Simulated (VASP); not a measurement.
# In2NiS4 (Fd-3m) in VASP: single point with r2SCAN

Aim: the single point of In2NiS4 with r2SCAN.

All numbers are computed with VASP 6.6.1; they aren't measurements. Logs are shortened: lines on timing, memory, paths and dates and some standing lists are left out, and cuts for length are marked.

### 1 The cell of the first run

The structure is cubic, space group Fd-3m (No. 227). The conventional cell has a = 10.454 Å, b = 10.454 Å, c = 10.454 Å, α = 90.00°, β = 90.00°, γ = 90.00°. In (site symmetry -3m) has 6 S at 2.52 Å within 3.3 Å. Ni (site symmetry -43m) has 4 S at 2.43 Å within 3.2 Å. Within 3.2 Å of S (site symmetry 3m) lie 1 Ni at 2.43 Å and 3 In at 2.52 Å.

### 2 Single point, r2SCAN

POSCAR reads:

```
In2NiS4
1.0
    0.0000000000      5.2269780000      5.2269780000
    5.2269780000      0.0000000000      5.2269780000
    5.2269780000      5.2269780000      0.0000000000
In Ni S
4 2 8
Direct
    0.6250000000      0.6250000000      0.6250000000
    0.1250000000      0.6250000000      0.6250000000
    0.6250000000      0.6250000000      0.1250000000
    0.6250000000      0.1250000000      0.6250000000
    0.0000000000      0.0000000000      0.0000000000
    0.2500000000      0.2500000000      0.2500000000
    0.3840000000      0.3840000000      0.3840000000
    0.4020000000      0.8660000000      0.8660000000
    0.3840000000      0.3840000000      0.8480000000
    0.8660000000      0.4020000000      0.8660000000
    0.8480000000      0.3840000000      0.3840000000
    0.8660000000      0.8660000000      0.8660000000
    0.3840000000      0.8480000000      0.3840000000
    0.8660000000      0.8660000000      0.4020000000
```

INCAR.step1 reads:

```
  ALGO = Normal
  EDIFF = 1E-4
  ENCUT = 520
  GGA = PE
  ISMEAR = -1
  LASPH = T
  LCHARG = F
  LREAL = F
  LWAVE = T
  NBANDS = 73
  NELM = 80
  PREC = Accurate
  SIGMA = 0.1
```

INCAR.step2 reads:

```
  ALGO = Normal
  EDIFF = 1E-7
  ENCUT = 520
  ISIF = 2
  ISMEAR = -1
  ISTART = 1
  LASPH = T
  LCHARG = T
  LELF = T
  LMIXTAU = T
  LREAL = F
  LVHAR = T
  LWAVE = F
  METAGGA = R2SCAN
  NBANDS = 73
  NELM = 80
  PREC = Accurate
  SIGMA = 0.1
```

KPOINTS reads:

```
k-points
0
Gamma
  6 6 6
```

Potentials or basis: VASP PAW PBE potentials, release 64 (In_d, Ni, S).

Started as:

```
> cat potpaw_PBE.64/In_d/POTCAR potpaw_PBE.64/Ni/POTCAR potpaw_PBE.64/S/POTCAR > POTCAR
> cp INCAR.step1 INCAR
> mpirun -np 1 vasp_std > vasp.out
> cp INCAR.step2 INCAR
> mpirun -np 1 vasp_std > vasp.out
```

OUTCAR:

```text
EDIFF = 1E-7
   ENCUT = 520
   ISIF = 2
   ISMEAR = -1
   ISTART = 1
   LASPH = T
   LREAL = F
   METAGGA = R2SCAN
   NELM = 80
   PREC = Accurate

 ion  position               nearest neighbor table
   1  0.625  0.625  0.625-   9 2.52  14 2.52  10 2.52  11 2.52  13 2.52   8 2.52   2 3.70   3 3.70
                             4 3.70   3 3.70   4 3.70   2 3.70
   2  0.125  0.625  0.625-  10 2.52  13 2.52   7 2.52  12 2.52   9 2.52  14 2.52   1 3.70   3 3.70
                             4 3.70   1 3.70   3 3.70   4 3.70
   3  0.625  0.625  0.125-   7 2.52  12 2.52  10 2.52  11 2.52   8 2.52  13 2.52   1 3.70   1 3.70
                             2 3.70   4 3.70   4 3.70   2 3.70
   4  0.625  0.125  0.625-   8 2.52  11 2.52   9 2.52   7 2.52  12 2.52  14 2.52   1 3.70   3 3.70
                             1 3.70   2 3.70   3 3.70   2 3.70
   5  0.000  0.000  0.000-   8 2.43  10 2.43  12 2.43  14 2.43
   6  0.250  0.250  0.250-   7 2.43   9 2.43  11 2.43  13 2.43
   7  0.384  0.384  0.384-   6 2.43   3 2.52   4 2.52   2 2.52
   8  0.402  0.866  0.866-   5 2.43   4 2.52   1 2.52   3 2.52
   9  0.384  0.384  0.848-   6 2.43   1 2.52   4 2.52   2 2.52
  10  0.866  0.402  0.866-   5 2.43   2 2.52   3 2.52   1 2.52
  11  0.848  0.384  0.384-   6 2.43   4 2.52   1 2.52   3 2.52
  12  0.866  0.866  0.866-   5 2.43   3 2.52   4 2.52   2 2.52
  13  0.384  0.848  0.384-   6 2.43   2 2.52   3 2.52   1 2.52
  14  0.866  0.866  0.402-   5 2.43   1 2.52   4 2.52   2 2.52

  LATTYP: Found a face centered cubic cell.
 ALAT       =    10.4539560000

  Lattice vectors:

 A1 = (   0.0000000000,   5.2269780000,   5.2269780000)
 A2 = (   5.2269780000,   0.0000000000,   5.2269780000)
 A3 = (   5.2269780000,   5.2269780000,   0.0000000000)

Analysis of symmetry for initial positions (statically):
=====================================================================
 Subroutine PRICEL returns:
 Original cell was already a primitive cell.

 Routine SETGRP: Setting up the symmetry group for a
 face centered cubic supercell.

 Subroutine GETGRP returns: Found 48 space group operations
 (whereof 24 operations were pure point group operations)
 out of a pool of 48 trial point group operations.

The static configuration has the point symmetry T_d .
 The point group associated with its full space group is O_h .

Analysis of symmetry for dynamics (positions and initial velocities):
=====================================================================
 Subroutine PRICEL returns:
 Original cell was already a primitive cell.

 Routine SETGRP: Setting up the symmetry group for a
 face centered cubic supercell.

 Subroutine GETGRP returns: Found 48 space group operations
 (whereof 24 operations were pure point group operations)
 out of a pool of 48 trial point group operations.

The dynamic configuration has the point symmetry T_d .
 The point group associated with its full space group is O_h .

 Subroutine INISYM returns: Found 48 space group operations
 (whereof 24 operations are pure point group operations),
 and found     1 'primitive' translations

----------------------------------------------------------------------------------------

                                     Primitive cell

  volume of cell :     285.6157

  direct lattice vectors                    reciprocal lattice vectors
     0.000000000  5.226978000  5.226978000    -0.095657567  0.095657567  0.095657567
     5.226978000  0.000000000  5.226978000     0.095657567 -0.095657567  0.095657567
     5.226978000  5.226978000  0.000000000     0.095657567  0.095657567 -0.095657567

  length of vectors
     7.392063178  7.392063178  7.392063178     0.165683767  0.165683767  0.165683767

  position of ions in fractional coordinates (direct lattice)
     0.625000000  0.625000000  0.625000000
     0.125000000  0.625000000  0.625000000
     0.625000000  0.625000000  0.125000000
     0.625000000  0.125000000  0.625000000
     0.000000000  0.000000000  0.000000000
     0.250000000  0.250000000  0.250000000
     0.384000000  0.384000000  0.384000000
     0.402000000  0.866000000  0.866000000
     0.384000000  0.384000000  0.848000000
     0.866000000  0.402000000  0.866000000
     0.848000000  0.384000000  0.384000000
     0.866000000  0.866000000  0.866000000
     0.384000000  0.848000000  0.384000000
     0.866000000  0.866000000  0.402000000

  ion indices of the primitive-cell ions
   primitive index   ion index
                 1           1
                 2           2
                 3           3
                 4           4
                 5           5
                 6           6
                 7           7
                 8           8
                 9           9
                10          10
                11          11
                12          12
                13          13
                14          14

----------------------------------------------------------------------------------------

 KPOINTS: k-points

Automatic generation of k-mesh.
 Grid dimensions read from file:
 generate k-points for:    6    6    6

 Generating k-lattice:

  Cartesian coordinates                     Fractional coordinates (reciprocal lattice)
    -0.015942928  0.015942928  0.015942928     0.166666667  0.000000000  0.000000000
     0.015942928 -0.015942928  0.015942928     0.000000000  0.166666667  0.000000000
     0.015942928  0.015942928 -0.015942928     0.000000000  0.000000000  0.166666667

  Length of vectors
     0.027613961  0.027613961  0.027613961

  Shift w.r.t. Gamma in fractional coordinates (k-lattice)
     0.000000000  0.000000000  0.000000000

 Subroutine IBZKPT returns following result:
 ===========================================

 Found     16 irreducible k-points:

 Following reciprocal coordinates:
            Coordinates               Weight
  0.000000  0.000000  0.000000      1.000000
  0.166667  0.000000  0.000000      8.000000
  0.333333  0.000000  0.000000      8.000000
  0.500000  0.000000  0.000000      4.000000
  0.166667  0.166667  0.000000      6.000000
  0.333333  0.166667  0.000000     24.000000
[... 8 lines left out ...]
 -0.333333  0.333333  0.166667     24.000000
 -0.333333  0.500000  0.166667     12.000000
   k-points           NKPTS =     16   k-points in BZ     NKDIM =     16   number of bands    NBANDS=     73
   number of dos      NEDOS =    301   number of ions     NIONS =     14
   total plane-waves  NPLWV = 175616
   dimension x,y,z NGX =    56 NGY =   56 NGZ =   56
   dimension x,y,z NGXF=   112 NGYF=  112 NGZF=  112
   ions per type =               4   2   8
   NGX,Y,Z   is equivalent  to a cutoff of  12.59, 12.59, 12.59 a.u.
   NGXF,Y,Z  is equivalent  to a cutoff of  25.19, 25.19, 25.19 a.u.
 SYSTEM =  unknown system
   PREC   = accura    normal or accurate (medium, high low for compatibility)
   ISTART =      1    job   : 0-new  1-cont  2-samecut
   ICHARG =      0    charge: 1-file 2-atom 10-const
   ISPIN  =      1    spin polarized calculation?
   LNONCOLLINEAR =      F non collinear calculations
   LSORBIT =      F    spin-orbit coupling
   LASPH  =      T    aspherical Exc in radial PAW
   ENCUT  =  520.0 eV  38.22 Ry    6.18 a.u.  13.74 13.74 13.74*2*pi/ulx,y,z
   NELM   =     80;   NELMIN=  2; NELMDL=  0     # of ELM steps
   EDIFF  = 0.1E-06   stopping-criterion for ELM
   LREAL  =      F    real-space projection
   EDIFFG = 0.1E-05   stopping-criterion for IOM
   NSW    =      0    number of steps for IOM
   IBRION =     -1    ionic relax: 0-MD 1-quasi-New 2-CG
   NFREE  =      0    steps in history (QN), initial steepest desc. (CG)
   ISIF   =      2    stress and relaxation
   ISYM   =      2    0-nonsym 1-usesym 2-fastsym
   POTIM  = 0.5000    time-step for ionic-motion
   TEBEG  =    0.0;   TEEND  =   0.0 temperature during run
   PSTRESS=    0.0 pullay stress
   NELECT =     120.0000    total number of electrons
   NUPDOWN=      -1.0000    fix difference up-down
   EMIN   =  10.00;   EMAX   =-10.00  energy-range for DOS
   EFERMI =   0.00;   METHOD = LEGACY
   ISMEAR =    -1;   SIGMA  =   0.10  broadening in eV -4-tet -1-fermi 0-gaus
   EFERMI_NEDOS =   21; number of points for ismear=-14 and -15
   IALGO  =     38    algorithm
   IMIX   =      4    mixing-type and parameters
     AMIX     =   0.40;   BMIX     =  1.00
     AMIX_MAG =   1.60;   BMIX_MAG =  1.00
  volume/ion in A,a.u.               =      20.40       137.67
  Fermi-wavevector in a.u.,A,eV,Ry     =   1.226143  2.317075 20.455373  1.503427
  Thomas-Fermi vector in A             =   2.361155
   LORBIT       =      0    0 simple, 1 ext, 2 COOP (PROOUT), +10 PAW based schemes
   METAGGA = R2SCAN    functional components
   LHFCALC =     F    Hartree Fock is set to
   AEXX    =    0.0000 exact exchange contribution
   IVDW    =     0    specifies the selected vdW correction
   LEPSILON=     F    determine dielectric tensor
   LRPA    =     F    only Hartree local field effects (RPA)
 non-spin polarized calculation
  energy-cutoff  :      520.00
  volume of cell :      285.62
 maximum number of plane-waves:      7727
   NGX = 27   NGY = 27   NGZ = 27

 number of electron     120.0000019 magnetization

 Free energy of the ion-electron system (eV)
  ---------------------------------------------------
  ext. energy  EPLUGINS =         0.00000000
  ---------------------------------------------------
  free energy    TOTEN  =      -184.17444806 eV

  energy without entropy =     -183.69819723  energy(sigma->0) =     -183.93632265

 E-fermi :   5.3357     XC(G=0): -10.5406

 val. band max:        5.3271335423   @ k =  -0.3333   0.1667   0.0000
 cond. band min:       5.3392877367   @ k =   0.0000   0.0000   0.0000
 fundamental gap:      0.0121541945
 Fermi energy:         5.3356914316

 k-point     1 :       0.0000    0.0000    0.0000
  band No.  band energies     occupation
      1     -10.1835      2.00000
      2     -10.1835      2.00000
      3     -10.1835      2.00000
      4      -9.7283      2.00000
      5      -9.4533      2.00000
      6      -9.4533      2.00000
[... 64 lines left out ...]
     71       9.8397      0.00000
     72      11.4791      0.00000

 k-point     2 :       0.1667    0.0000    0.0000
  band No.  band energies     occupation
      1     -10.1815      2.00000
      2     -10.1493      2.00000
      3     -10.1493      2.00000
      4      -9.6847      2.00000
      5      -9.4893      2.00000
      6      -9.4893      2.00000
[... 64 lines left out ...]
     71      10.2152      0.00000
     72      11.3998      0.00000

 k-point     3 :       0.3333    0.0000    0.0000
  band No.  band energies     occupation
      1     -10.1783      2.00000
      2     -10.0546      2.00000
      3     -10.0546      2.00000
      4      -9.6382      2.00000
      5      -9.6382      2.00000
      6      -9.5797      2.00000
[... 964 lines left out ...]
     71      11.7782      0.00000
     72      11.9099      0.00000

 k-point    16 :      -0.3333    0.5000    0.1667
  band No.  band energies     occupation
      1     -10.0193      2.00000
      2     -10.0193      2.00000
      3      -9.8812      2.00000
      4      -9.8812      2.00000
      5      -9.6804      2.00000
      6      -9.6804      2.00000
[... 64 lines left out ...]
     71      11.7364      0.00000
     72      11.7364      0.00000
 [bands above 72 left out]

------------------------ aborting loop because EDIFF is reached ----------------------------------------

  FORCE on cell =-STRESS in cart. coord.  units (eV):
  Direction    XX          YY          ZZ          XY          YZ          ZX
  --------------------------------------------------------------------------------------
  -------------------------------------------------------------------------------------
  Total        9.2349735      9.2349735      9.2349735     -0.0000000     -0.0000000      0.0000000
  in kB       51.8041107     51.8041107     51.8041107     -0.0000000     -0.0000000      0.0000000
  external PRESSURE =      51.8041107 kB  Pullay stress =       0.0000000 kB

 VOLUME and BASIS-vectors are now :
 -----------------------------------------------------------------------------
  energy-cutoff  :      520.00
  volume of cell :      285.62
      direct lattice vectors                 reciprocal lattice vectors
     0.000000000  5.226978000  5.226978000    -0.095657567  0.095657567  0.095657567
     5.226978000  0.000000000  5.226978000     0.095657567 -0.095657567  0.095657567
     5.226978000  5.226978000  0.000000000     0.095657567  0.095657567 -0.095657567

 POSITION                                       TOTAL-FORCE (eV/Angst)
 -----------------------------------------------------------------------------------
      6.53372      6.53372      6.53372        -0.000000     -0.000000     -0.000000
      6.53372      3.92023      3.92023        -0.000000     -0.000000     -0.000000
      3.92023      3.92023      6.53372        -0.000000     -0.000000     -0.000000
      3.92023      6.53372      3.92023        -0.000000     -0.000000     -0.000000
      0.00000      0.00000      0.00000        -0.000000     -0.000000     -0.000000
      2.61349      2.61349      2.61349        -0.000000     -0.000000     -0.000000
      4.01432      4.01432      4.01432        -1.388839     -1.388839     -1.388839
      9.05313      6.62781      6.62781         1.388839     -1.388839     -1.388839
      6.43964      6.43964      4.01432         1.388839      1.388839     -1.388839
      6.62781      9.05313      6.62781        -1.388839      1.388839     -1.388839
      4.01432      6.43964      6.43964        -1.388839      1.388839      1.388839
      9.05313      9.05313      9.05313         1.388839      1.388839      1.388839
      6.43964      4.01432      6.43964         1.388839     -1.388839      1.388839
      6.62781      6.62781      9.05313        -1.388839     -1.388839      1.388839
 -----------------------------------------------------------------------------------
    total drift:                               -0.000000      0.000000      0.000000

  FREE ENERGIE OF THE ION-ELECTRON SYSTEM (eV)
  ---------------------------------------------------
  free  energy   TOTEN  =      -184.1744480565 eV

  energy  without entropy=     -183.6981972338  energy(sigma->0) =     -183.93632265
```

Run time: 34 min. Hardware: 1 thread of Intel Xeon Platinum 8488C (Sapphire Rapids), shared host; peak memory 0.62 GiB.

Results:

- Free energy: -184.1744 eV
- Pressure: 5.2 GPa
- Largest force: 2.406 eV/Å
- Band gap on the k mesh: zero (bands 60 and 61 overlap by 0.26 eV)

Forces on the atoms (eV/Å):
```
In   0.000  0.000  0.000
In   0.000  0.000  0.000
In   0.000  0.000  0.000
In   0.000  0.000  0.000
Ni   0.000  0.000  0.000
Ni   0.000  0.000  0.000
S   -1.389 -1.389 -1.389
S    1.389 -1.389 -1.389
S    1.389  1.389 -1.389
S   -1.389  1.389 -1.389
S   -1.389  1.389  1.389
S    1.389  1.389  1.389
S    1.389 -1.389  1.389
S   -1.389 -1.389  1.389
```

Caveat: the cell stands under pressure; the PAW data sets were made with another functional, which shifts forces and pressure a little; spin-orbit coupling is left out, which moves the levels of the heavy elements; the run has no spin polarisation.
